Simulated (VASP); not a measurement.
# KMnF3: cell size against the level of theory, part 3 of 3

How close do the usual functionals, with and without dispersion, come to the cell of KMnF3? The start is a cell from a database of measured crystal structures.

VASP 6.6.1, plane waves and PAW; the level of theory is named at each step.

Still holding for the runs below: The cell holds one magnetic atom, so no antiferromagnetic order fits into it.

So far. Step 4 (Relaxation with PBE): It ends at 15.38 Å³/atom, +4.6 % from the start, with 0.00 GPa left. The conventional cell has a = 4.253 Å. Step 5 (Relaxation with r2SCAN): It ends at 14.68 Å³/atom, -0.2 % from the start, with -0.01 GPa left. The conventional cell has a = 4.187 Å.

### Step 6. Relaxation with PBEsol + D3(BJ)

This step: PBEsol with D3(BJ), spin-polarised from a ferromagnetic start (one magnetic atom a cell); plane waves and PAW (K_sv, Mn_pv, F) (VASP 6.6.1).

A dispersion term adds the long-range attraction that semilocal functionals lack. D3 with Becke-Johnson damping keeps a finite attraction at short range.

INCAR

```
SYSTEM = KMnF3
PREC = Accurate
ENCUT = 560
EDIFF = 1E-06
NELM = 100
ISMEAR = -1
SIGMA = 0.05
LREAL = .FALSE.
ALGO = Normal
GGA = PS
IVDW = 12
NBANDS = 33
ISPIN = 2
MAGMOM = 0 4 0 0 0
LASPH = .TRUE.
LMAXMIX = 4
LORBIT = 11
LWAVE = .FALSE.
LCHARG = .FALSE.
KPAR = 2
IBRION = 2
NSW = 60
ISIF = 3
EDIFFG = -0.01
```

POSCAR

```
KMnF3
1.0
    4.1893000000      0.0000000000      0.0000000000
    0.0000000000      4.1893000000      0.0000000000
    0.0000000000      0.0000000000      4.1893000000
K Mn F
1 1 3
Direct
    0.5000000000      0.5000000000      0.5000000000
    0.0000000000      0.0000000000      0.0000000000
    0.5000000000      0.0000000000      0.0000000000
    0.0000000000      0.5000000000      0.0000000000
    0.0000000000      0.0000000000      0.5000000000
```

KPOINTS

```
Automatic mesh
0
Gamma
5 5 5
0 0 0
```

The projector-augmented-wave data sets are K_sv, Mn_pv and F (PBE family, release 64).

Run with:

```sh
mpirun -np 2 vasp_std
```

The program printed:

```text
[banner, memory and clock lines left out]
running    2 mpi-ranks, on    1 nodes
[...]
[... a notice as in an earlier step ...]

 LDA part: xc-table for (Slater+PW92), standard interpolation
 POSCAR, INCAR and KPOINTS ok, starting setup
[...]
entering main loop
       N       E                     dE             d eps       ncg     rms          rms(c)
[... 15 cycles as in an earlier step ...]
   1 F= -.29801676E+02 E0= -.29801676E+02  d E =-.298017E+02  mag=     5.0000
[...]
N       E                     dE             d eps       ncg     rms          rms(c)
DAV:   1    -0.294626465869E+02   -0.22081E+00   -0.42275E+00  1532   0.170E+01    0.399E+00
DAV:   2    -0.292492310470E+02    0.21342E+00   -0.64495E-01  1466   0.557E+00    0.219E+00
DAV:   3    -0.292411671734E+02    0.80639E-02   -0.48264E-02  1522   0.184E+00    0.875E-01
DAV:   4    -0.292382884848E+02    0.28787E-02   -0.81360E-03  1770   0.417E-01    0.535E-01
[...]
DAV:   8    -0.292377716769E+02   -0.18755E-05   -0.35403E-06  1387   0.141E-02    0.959E-03
DAV:   9    -0.292377730482E+02   -0.13713E-05   -0.70012E-07   894   0.709E-03    0.462E-03
DAV:  10    -0.292377736913E+02   -0.64311E-06   -0.22540E-07   694   0.386E-03
   2 F= -.29810406E+02 E0= -.29810406E+02  d E =-.873035E-02  mag=     5.0000
 trial-energy change:   -0.008730  1 .order   -0.008675   -0.016072   -0.001278
 step:   1.0844(harm=  1.0864)  dis= 0.00000  next Energy=   -29.810460 (dE=-0.878E-02)
[...]
N       E                     dE             d eps       ncg     rms          rms(c)
DAV:   1    -0.292383265733E+02   -0.55353E-03   -0.30319E-02  1539   0.145E+00    0.338E-01
DAV:   2    -0.292368133164E+02    0.15133E-02   -0.45139E-03  1481   0.467E-01    0.189E-01
DAV:   3    -0.292367503584E+02    0.62958E-04   -0.33982E-04  1522   0.156E-01    0.762E-02
DAV:   4    -0.292367291757E+02    0.21183E-04   -0.58571E-05  1745   0.356E-02    0.478E-02
DAV:   5    -0.292367264295E+02    0.27462E-05   -0.10672E-05  2081   0.201E-02    0.203E-02
DAV:   6    -0.292367269528E+02   -0.52333E-06   -0.99539E-07  1362   0.880E-03
   3 F= -.29810457E+02 E0= -.29810457E+02  d E =-.878084E-02  mag=     5.0000
[...]
reached required accuracy - stopping structural energy minimisation
```

Elapsed: 25 s, on 2 MPI ranks of Intel Xeon 6975P-C (Granite Rapids), shared host; peak memory 0.46 GiB.

Parts of OUTCAR (step 6):

```text
 Edisp (eV)   -0.57263

 Edisp (eV)   -0.57373

  Total       0.00496     0.00496     0.00496    -0.00000    -0.00000     0.00000
  in kB       0.11056     0.11056     0.11056    -0.00000    -0.00000     0.00000
  external pressure =        0.11 kB  Pullay stress =        0.00 kB

 POSITION                                       TOTAL-FORCE (eV/Angst)
 -----------------------------------------------------------------------------------
      2.07832      2.07832      2.07832         0.000000     -0.000000      0.000000
      0.00000      0.00000      0.00000        -0.000000      0.000000      0.000000
      2.07832      0.00000      0.00000        -0.000000      0.000000      0.000000
      0.00000      2.07832     -0.00000        -0.000000      0.000000      0.000000
      0.00000     -0.00000      2.07832         0.000000     -0.000000      0.000000
 -----------------------------------------------------------------------------------
    total drift:                                0.000000      0.000000     -0.000000

  FREE ENERGIE OF THE ION-ELECTRON SYSTEM (eV)
  ---------------------------------------------------
  free  energy   TOTEN  =       -29.8104567968 eV

  energy  without entropy=      -29.8104565141  energy(sigma->0) =      -29.81045666

 magnetization (x)
# of ion       s       p       d       tot
------------------------------------------
    1       -0.000   0.000   0.000   0.000
    2        0.027   0.027   4.505   4.558
    3        0.007   0.062   0.000   0.069
    4        0.007   0.062   0.000   0.069
    5        0.007   0.062   0.000   0.069
--------------------------------------------------
tot          0.047   0.214   4.505   4.767

[... 2 parts as in an earlier step ...]

[... 2 further parts left out ...]
[key lines of the parts left out:]
E-fermi :   3.8754
```

Spin moment in the PAW sphere by atom:

```csv
atom,spin moment in the PAW sphere (μB)
K1,0.00
Mn2,4.56
F3,0.07
F4,0.07
F5,0.07
```

It ends at 14.36 Å³/atom, -2.3 % from the start, with 0.01 GPa left. The conventional cell has a = 4.157 Å. Against plain PBEsol, the dispersion term moves a by -0.6 %.

### Step 7. The cells as a table

This step: relaxed cells at several levels; plane waves and PAW (VASP 6.6.1).

This step runs nothing: it gathers the runs above.

Lengths are those of the conventional cell; cost is the wall time of each run, as given at its step, times its ranks, without the set-up around it. Results by level, by row:

```csv
level,volume (Å³/atom),change from the start (%),a (Å),largest site moment (μB),cost (core minutes)
PBEsol,14.64,-0.5,4.183,4.562,0.7
LDA,13.79,-6.2,4.1,4.521,0.767
PBE,15.38,4.6,4.253,4.579,1.07
r2SCAN,14.68,-0.2,4.187,4.622,1.8
PBEsol + D3(BJ),14.36,-2.3,4.157,4.558,0.833
```

### Step 8. What came out

```yaml
volume_pbesol: 14.64 Å³/atom
volume_lda: 13.79 Å³/atom
volume_pbe: 15.38 Å³/atom
volume_r2scan: 14.68 Å³/atom
volume_pbesol_d3_bj: 14.36 Å³/atom
```

What this shows: For KMnF3 the levels give volumes between 13.79 Å³/atom (LDA) and 15.38 Å³/atom (PBE), a spread of 11.6 %, while the cost of the finished runs spans a factor of 2.6. Against the volume of the start, a cell from experiment, r2SCAN comes nearest (-0.2 %) and LDA lies farthest (-6.2 %); thermal expansion is in that cell alone. Within 2 % of it: PBEsol and r2SCAN. The costs hold the number of ionic steps as well as the price of the functional. Adding D3(BJ) to PBEsol changes the volume by -1.9 % (a by -0.6 %). Within 0.02 Å all end in space group Pm-3m; the runs can't lower the symmetry of the start. Only the typed magnetic starts were tried, so the magnetic ground state may differ and with it the other results. Each is a single relaxation on the plane waves of the start cell, so larger changes of volume carry a basis-set error that was not tested here. Zero-point and thermal expansion are not included.

[Lines on the potential files, build, host, timing and source positions are cut from VASP's logs without a mark.]

[Logs are printed without paths, hosts, clocks, repeated set-up lines and the standing remarks that a program may print on its own settings, such as how far it seeks lower states.]

[Hosts, paths, dates, database ids (printed as entryN), source tags and the programs' standing remarks are cut or masked in the printed files.]

[A measured line is paired with the nearest computed mode of its activity, which favours agreement.]

[In band tables of VASP the shares of atoms and orbitals are scaled to a sum of 1 inside the atoms' spheres.]
